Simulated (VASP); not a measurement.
# LuBi: single point with PBEsol

The system is LuBi.

```
CELL_PARAMETERS angstrom
0.00000 3.10197 3.10197
3.10197 0.00000 3.10197
3.10197 3.10197 0.00000
ATOMIC_POSITIONS crystal
Bi 0.00000 0.00000 0.00000
Lu 0.50000 0.50000 0.50000
```

The cell comes from a database or a generator and needn't be the stable form of this composition.

| Item | Value |
| --- | --- |
| Program | VASP 6.6.1 |
| Task | single point |
| Functional | PBEsol |
| Potentials or basis | VASP PAW PBE potentials, release 64 (Bi_d, Lu) |
| Cutoff | 520 eV |
| k mesh | 8 × 8 × 8 |
| Occupations | gaussian, width 0.1 eV |
| Spin | no spin polarisation |

```yaml
Pressure: -1.9 GPa
Band_gap_on_the_k_mesh: none (metal or under the smearing width)
```

Levels at points of the mesh, in eV from the Fermi level:
| k point | band 16 | band 17 | band 18 | band 19 | band 20 | band 21 | band 22 | band 23 | band 24 |
| --- | --- | --- | --- | --- | --- | --- | --- | --- | --- |
| (0.00, 0.00, 0.00) | -5.57 | -5.57 | 0.87 | 0.87 | 0.87 | 1.13 | 1.13 | 1.13 | 1.91 |
| (0.50, 0.00, 0.00) | -5.57 | -5.56 | -4.92 | -1.84 | -1.84 | 2.62 | 2.81 | 2.81 | 2.88 |
| (0.50, 0.50, 0.00) | -5.58 | -5.58 | -3.40 | -0.96 | -0.96 | -0.44 | 1.29 | 2.76 | 3.55 |

Wall time 51 s on 1 thread of Intel(R) Xeon(R) Platinum 8375C CPU @ 2.90GHz (Ice Lake) (shared host), peak memory 0.24 GiB.

Caveat: the PAW data sets were made with another functional, which shifts forces and pressure a little; spin-orbit coupling is left out, which moves the levels of the heavy elements.
